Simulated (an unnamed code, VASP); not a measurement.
## Ba2TiS4 (Pnma) in two plane-wave programs

One calculation is typed for both programs; each brings its own data sets. How far apart do they land? The structure shown is the start of the unnamed-code relaxation below; VASP solves that cell, so the two are compared at the walk's first step.

Calculated with the unnamed code; plane waves, with VASP 6.6.1 beside it; PBEsol.

### 1. The structure

It takes space group Pnma (No. 62, orthorhombic). Conventional cell: a = 9.136 Å, b = 6.898 Å, c = 12.513 Å, α = 90.00°, β = 90.00°, γ = 90.00°. Nearest to Ba lie 8 S at 3.20 to 3.69 Å and 1 Ti at 3.70 Å. Nearest to Ba lie 9 S at 3.18 to 3.62 Å. Nearest to Ti lie 4 S at 2.23 to 2.26 Å. S has 1 Ti at 2.26 Å and 5 Ba at 3.18 to 3.69 Å nearest. S has 1 Ti at 2.23 Å and 4 Ba at 3.27 to 3.40 Å nearest. Nearest to S lie 1 Ti at 2.25 Å and 4 Ba at 3.20 to 3.62 Å. Farther neighbours and most contacts between anions are not listed.

### 2. The unnamed code: relaxation, PBEsol

The unnamed code runs on its default PAW (the set named soft_2) files.

The two programs are compared at the cell with which this relaxation starts, whose forces are those of its first step.

Input file input.yaml:

```yaml
crystal:
  lattice:
    - [9.1360013, 0.0, 0.0]
    - [0.0, 6.8976516, 0.0]
    - [0.0, 0.0, 12.5131581]
  atoms:
    - { symbol: Ba, position: [0.63218096, 0.25, 0.57871662] }
    - { symbol: Ba, position: [0.36781904, 0.75, 0.42128338] }
    - { symbol: Ba, position: [0.13218096, 0.25, 0.92128338] }
    - { symbol: Ba, position: [0.86781904, 0.75, 0.07871662] }
    - { symbol: Ba, position: [0.97678266, 0.25, 0.32569425] }
    - { symbol: Ba, position: [0.02321734, 0.75, 0.67430575] }
    - { symbol: Ba, position: [0.47678266, 0.25, 0.17430575] }
    - { symbol: Ba, position: [0.52321734, 0.75, 0.82569425] }
    - { symbol: Ti, position: [0.72731495, 0.25, 0.92621583] }
    - { symbol: Ti, position: [0.27268505, 0.75, 0.07378417] }
    - { symbol: Ti, position: [0.22731495, 0.25, 0.57378417] }
    - { symbol: Ti, position: [0.77268505, 0.75, 0.42621583] }
    - { symbol: S, position: [0.80799428, 0.25, 0.09665505] }
    - { symbol: S, position: [0.19200572, 0.75, 0.90334495] }
    - { symbol: S, position: [0.30799428, 0.25, 0.40334495] }
    - { symbol: S, position: [0.69200572, 0.75, 0.59665505] }
    - { symbol: S, position: [0.33100692, 0.50801418, 0.6498346] }
    - { symbol: S, position: [0.66899308, 0.00801418, 0.3501654] }
    - { symbol: S, position: [0.83100692, 0.99198582, 0.8501654] }
    - { symbol: S, position: [0.16899308, 0.49198582, 0.1498346] }
    - { symbol: S, position: [0.66899308, 0.49198582, 0.3501654] }
    - { symbol: S, position: [0.33100692, 0.99198582, 0.6498346] }
    - { symbol: S, position: [0.16899308, 0.00801418, 0.1498346] }
    - { symbol: S, position: [0.83100692, 0.50801418, 0.8501654] }
    - { symbol: S, position: [0.51816997, 0.75, 0.09099297] }
    - { symbol: S, position: [0.48183003, 0.25, 0.90900703] }
    - { symbol: S, position: [0.01816997, 0.75, 0.40900703] }
    - { symbol: S, position: [0.98183003, 0.25, 0.59099297] }
basis:
  ecutwfc: 420
  xc_grid: 2
hamiltonian:
  xc: pbesol
kpoints:
  mp_grid: { grid: [3, 4, 3] }
scf:
  occupations: { method: fermi_dirac, width: 0.01 }
  max_iter: 150
output:
  forces: true
  stress: true
relax:
  f_tol: 0.01
  max_steps: 60
  cell: {}
checkpoint:
  write: "../pbesol.run"
  compress: false
  write_wavefunctions: false
  write_every: 100000
```

Command:

```console
$ dft run input.yaml --threads 4 --pin off --max-ram 5652MiB --backend cpu --events-out ev --progress --plain --runs-dir out
```

Numbers of over 12 decimals in the logs are rounded to 6 here.

Log:

```text
Engine: dft, x86_64-unknown-linux-gnu
Pseudopotentials: kind: paw
Pseudopotential: Ba, paw, valence charge 10, recommended cutoff 420 eV (normal), Ba.paw
Pseudopotential: Ti, paw, valence charge 12, recommended cutoff 420 eV (normal), Ti.paw
Pseudopotential: S, paw, valence charge 6, recommended cutoff 420 eV (normal), S.paw
Functional definition: PBEsol
  exchange = pbesol_x
  correlation = pbesol_c
Crystal: 28 atoms, lattice volume = 788.541 Å³
Basis set: ecut = 420 eV, 15425 PW (Γ), exchange–correlation on 128×96×180 points (8 copies of the dense FFT grid, shifted against one another)
Bands: 140, of which v1, the nominal top of the filled ones, is band 112 counted from 1 (111 counted from 0)
Symmetry: 8 space group operations
Space group: Pnma (ITA 62), of the structure as read, at distance tolerance 9.2e-5 Å
k-points: 12 of 36
Non-local potential: Ba, projectors of the file, l = 0: 3, l = 1: 2, l = 2: 2, l = 3: 2
Non-local potential: Ti, projectors of the file, l = 0: 3, l = 1: 2, l = 2: 3, l = 3: 1
Non-local potential: S, projectors of the file, l = 0: 2, l = 1: 2, l = 2: 2
PAW form: soft (Blöchl's): semilocal exchange-correlation on the pseudo side does not see the compensation charge
PAW frozen core: Ba, regenerated for the run's functional, and the local potential with it (the file was generated under x = pbe(κ = 0.804, μ = 0.219515), c = pbe(β = 0.066725))
PAW frozen core: Ti, regenerated for the run's functional, and the local potential with it (the file was generated under x = pbe(κ = 0.804, μ = 0.219515), c = pbe(β = 0.066725))
PAW frozen core: S, regenerated for the run's functional, and the local potential with it (the file was generated under x = pbe(κ = 0.804, μ = 0.219515), c = pbe(β = 0.066725))
PAW one-centre angular grid: Ba, 194 points (default); XC on 64 Gauss nodes
PAW one-centre angular grid: Ti, 590 points (default); XC on 64 Gauss nodes
PAW one-centre angular grid: S, 110 points (default); XC on 64 Gauss nodes
Initial density: superposition of atomic densities (neutral atoms: chi_scale 0, normalization atom), corrected by the library's trained network
Initial wavefunctions: pseudopotential atomic-orbital guess
Functional: x = pbesol(κ = 0.804, μ = 0.123457), c = pbesol(β = 0.046)
SCF iter   1: F=—  HF=-71006.856012 eV  |F-HF|=—  |Δ(HF+E_count)|=         —  Δρ=4.49e-3  dr2=2.97e-1  ethr=1.77e-3  ⟨swp⟩=7.0  Hψ=7843  notcnv=0  defer=88
preconditioner: auto → Resta (q_TF=auto, 2.212 Å⁻¹)  ε∞=4.6  [insulator: Δε(μ)=1.992 eV  Ē_g=9.308 eV  σ=0.010 eV  W_gap=1.00  n_scr=142 (ndim 8)  ℏωp=17.5 eV  f_vac=0.001  D(μ)=0.00/eV (n_scr^D=0)  ε∞_Penn≈4.6]
SCF iter   2: F=—  HF=-71006.795477 eV  |F-HF|=—  |Δ(HF+E_count)|=   6.05e-2  Δρ=2.05e-3  dr2=6.19e-2  ethr=1.33e-4  ⟨swp⟩=2.8  Hψ=2572  notcnv=0  defer=241
SCF iter   3: F=—  HF=-71006.784963 eV  |F-HF|=—  |Δ(HF+E_count)|=   1.05e-2  Δρ=4.26e-4  dr2=1.49e-3  ethr=2.76e-5  ⟨swp⟩=3.0  Hψ=2394  notcnv=0  defer=241
SCF iter   4: F=—  HF=-71006.785326 eV  |F-HF|=—  |Δ(HF+E_count)|=   3.63e-4  Δρ=8.36e-5  dr2=1.15e-4  ethr=6.66e-7  ⟨swp⟩=2.0  Hψ=2878  notcnv=0  defer=241
SCF iter   5: F=—  HF=-71006.785344 eV  |F-HF|=—  |Δ(HF+E_count)|=   1.85e-5  Δρ=2.44e-5  dr2=8.50e-6  ethr=5.14e-8  ⟨swp⟩=2.0  Hψ=2026  notcnv=0  defer=241
SCF iter   6: F=—  HF=-71006.785758 eV  |F-HF|=—  |Δ(HF+E_count)|=   4.14e-4  Δρ=6.21e-6  dr2=5.44e-7  ethr=3.80e-9  ⟨swp⟩=2.0  Hψ=2800  notcnv=0  defer=241
SCF iter   7: F=-71006.785759 eV  HF=-71006.785759 eV  |F-HF|=1.86e-9  |Δ(HF+E_count)|=   2.12e-7  Δρ=1.60e-6  dr2=2.18e-8  ethr=4.46e-11  ⟨swp⟩=5.0  Hψ=5808  notcnv=0
SCF 1 converged in 7 iterations: F = -71006.785759 eV  dr2 = 2.18e-8
  greatest PAW one-centre occupation: 0.999 electrons in one spin orbital (limit 2), on the Ti atom at site 9 (counted from 0), in its partial waves of l = 0
relax step   1: F+E_penalty+E_count = -71006.78575851 eV  Δ(F+E_penalty+E_count) = +0.000e0 eV  max|allowed force component| = 1.379e-1 eV/Å  Δτ_max = 0.0000 Å  P = -2.303 GPa  Ω = 788.541 Å³  (7 SCF iters, dr2 threshold 1.00e-7 eV, accepted)
[...]
relax step   5: F+E_penalty+E_count = -71007.15473006 eV  Δ(F+E_penalty+E_count) = -7.435e-4 eV  max|allowed force component| = 4.954e-3 eV/Å  Δτ_max = 0.0112 Å  P = +0.004 GPa  Ω = 740.256 Å³  energy of the carried Pulay correction = +1.051e-3 eV  (6 SCF iters, dr2 threshold 1.70e-8 eV, accepted)
[...]
relax step   6: F+E_penalty+E_count = -71007.15376445 eV  Δ(F+E_penalty+E_count) = +9.656e-4 eV  max|allowed force component| = 4.983e-3 eV/Å  Δτ_max = 0.0000 Å  P = +0.004 GPa  Ω = 740.256 Å³  stress off target by 2.26e-2 GPa  SCF on the basis re-selected at this cell (its energy is not comparable with the rows above)  (8 SCF iters)
basis re-selected at this cell: Δ(F+E_penalty+E_count) = +9.656e-4 eV, ΔP = +0.000 GPa vs the last step (what re-selecting the basis moved, of the pressure what is left beyond the Pulay correction that the steps carried, after the strain that the cell walked since its last selection, with what the two solves' SCF thresholds leave and, on support functions, any second-order correction that the steps lacked; it is no measure of the basis error at this ecutwfc). The dense FFT grid was sized anew with the basis: this SCF ran on 64×45×90 points, the steps before it on 64×48×90, so part of this shift can come from that change (see relax.cell in the input reference). [rest of the remark cut]
SCF converged after 8 iterations
Free energy (F): -71007.153764 eV
Harris-Foulkes:  -71007.153764 eV  (|F-HF|=0.00e0)
Internal energy: -71007.153764 eV  (E = F + TS)
E sigma→0 (E₀):  -71007.153764 eV
Fermi energy:    7.460738 eV
--- Per-component energies (eV) ---
  E_band       = -1265.688848
  E_kinetic    = 4159.444382
  E_local      = -9798.078754  (includes V_loc(G=0)·N_el)
  E_nonlocal   = 954.097774
  E_hartree    = 3729.123834
  E_xc         = -3272.091376
  E_vxc        = -2984.706588  (∫ρ·V_xc dr)
  E_paw        = -54558.731733  (= ΣΔE_a)
  E_vpaw       = -1054.693776  (= ΣTr[D̂ρ^β])
  E_aug_tail   = 0.000445  (compensation charges beyond the density's cutoff)
  E_ewald      = -12223.678528
  E_core_change = 2.760191  (= ΣΔE_core)
  E_smearing   = -0.000000  (= −TS)
  E_closure    = 0.000000  (closes the sum)
  Σ components = -71007.153764   (vs F -71007.153764, Δ=0.00e0)
--- Forces (eV/Å), atoms counted from 1 ---
  atom   1  Ba     0.00498300    -0.00000000     0.00306787
  atom   2  Ba    -0.00498300    -0.00000000    -0.00306787
  atom   3  Ba     0.00498300    -0.00000000    -0.00306787
  atom   4  Ba    -0.00498300     0.00000000     0.00306787
  atom   5  Ba     0.00241822     0.00000000     0.00384258
  atom   6  Ba    -0.00241822    -0.00000000    -0.00384258
  atom   7  Ba     0.00241822    -0.00000000    -0.00384258
  atom   8  Ba    -0.00241822     0.00000000     0.00384258
  atom   9  Ti    -0.00290092    -0.00000000    -0.00154466
  atom  10  Ti     0.00290092     0.00000000     0.00154466
  atom  11  Ti    -0.00290092    -0.00000000     0.00154466
  atom  12  Ti     0.00290092     0.00000000    -0.00154466
  atom  13  S     -0.00201230     0.00000000    -0.00240031
  atom  14  S      0.00201230     0.00000000     0.00240031
  atom  15  S     -0.00201230     0.00000000     0.00240031
  atom  16  S      0.00201230    -0.00000000    -0.00240031
  atom  17  S      0.00255837    -0.00012507    -0.00013962
  atom  18  S     -0.00255837    -0.00012507     0.00013962
  atom  19  S      0.00255837     0.00012507     0.00013962
  atom  20  S     -0.00255837     0.00012507    -0.00013962
  atom  21  S     -0.00255837     0.00012507     0.00013962
  atom  22  S      0.00255837     0.00012507    -0.00013962
  atom  23  S     -0.00255837    -0.00012507    -0.00013962
  atom  24  S      0.00255837    -0.00012507     0.00013962
  atom  25  S      0.00465088    -0.00000000    -0.00306047
  atom  26  S     -0.00465088     0.00000000     0.00306047
  atom  27  S      0.00465088     0.00000000     0.00306047
  atom  28  S     -0.00465088    -0.00000000    -0.00306047
  max |Σ_I F_I| component: 2.49e-18 eV/Å
--- Stress (GPa, compression-positive) ---
        0.022643      -0.000000       0.000000
       -0.000000      -0.001516       0.000000
        0.000000       0.000000      -0.007729
  P = ⅓ Tr σ = 0.0045 GPa (0.045 kbar)
--- Relaxed structure (5 steps of the walk, 5 accepted, 1 SCFs on fresh bases) ---
  F+E_penalty+E_count = -71007.15376445 eV   max|allowed force component| = 4.983e-3 eV/Å   (the final SCF, on the basis selected at the relaxed cell)
  cell:  # Å, volume = 740.2562 Å³
    - [8.992320, 0, 0]
    - [0, 6.713630, 0]
    - [0, 0, 12.261763]
  atoms:
    - { symbol: Ba, position: [0.631405, 0.25, 0.579510] }
    - { symbol: Ba, position: [0.368595, 0.75, 0.420490] }
    - { symbol: Ba, position: [0.131405, 0.25, 0.920490] }
    - { symbol: Ba, position: [0.868595, 0.75, 0.079510] }
    - { symbol: Ba, position: [0.975543, 0.25, 0.326966] }
    - { symbol: Ba, position: [0.024457, 0.75, 0.673034] }
    - { symbol: Ba, position: [0.475543, 0.25, 0.173034] }
    - { symbol: Ba, position: [0.524457, 0.75, 0.826966] }
    - { symbol: Ti, position: [0.727559, 0.25, 0.926649] }
    - { symbol: Ti, position: [0.272441, 0.75, 0.073351] }
    - { symbol: Ti, position: [0.227559, 0.25, 0.573351] }
    - { symbol: Ti, position: [0.772441, 0.75, 0.426649] }
    - { symbol: S, position: [0.808548, 0.25, 0.099729] }
    - { symbol: S, position: [0.191452, 0.75, 0.900271] }
    - { symbol: S, position: [0.308548, 0.25, 0.400271] }
    - { symbol: S, position: [0.691452, 0.75, 0.599729] }
    - { symbol: S, position: [0.333575, 0.511898, 0.650678] }
    - { symbol: S, position: [0.666425, 0.011898, 0.349322] }
    - { symbol: S, position: [0.833575, 0.988102, 0.849322] }
    - { symbol: S, position: [0.166425, 0.488102, 0.150678] }
    - { symbol: S, position: [0.666425, 0.488102, 0.349322] }
    - { symbol: S, position: [0.333575, 0.988102, 0.650678] }
    - { symbol: S, position: [0.166425, 0.011898, 0.150678] }
    - { symbol: S, position: [0.833575, 0.511898, 0.849322] }
    - { symbol: S, position: [0.520546, 0.75, 0.092690] }
    - { symbol: S, position: [0.479454, 0.25, 0.907310] }
    - { symbol: S, position: [0.020546, 0.75, 0.407310] }
    - { symbol: S, position: [0.979454, 0.25, 0.592690] }
```

Elapsed: 1.7 min, on 4 threads of Intel Xeon Platinum 8488C (Sapphire Rapids), shared host.

(Continued in part 2 of 2.)

[Lines on the potential files, build, host, timing and source positions are cut from VASP's logs without a mark.]

[Logs are printed without paths, hosts, clocks, repeated set-up lines and the standing remarks that a program may print on its own settings, such as how far it seeks lower states.]

[Hosts, paths, dates, database ids (printed as entryN), source tags and the programs' standing remarks are cut or masked in the printed files.]

[VASP runs that did not converge can be left out without a line of their own.]
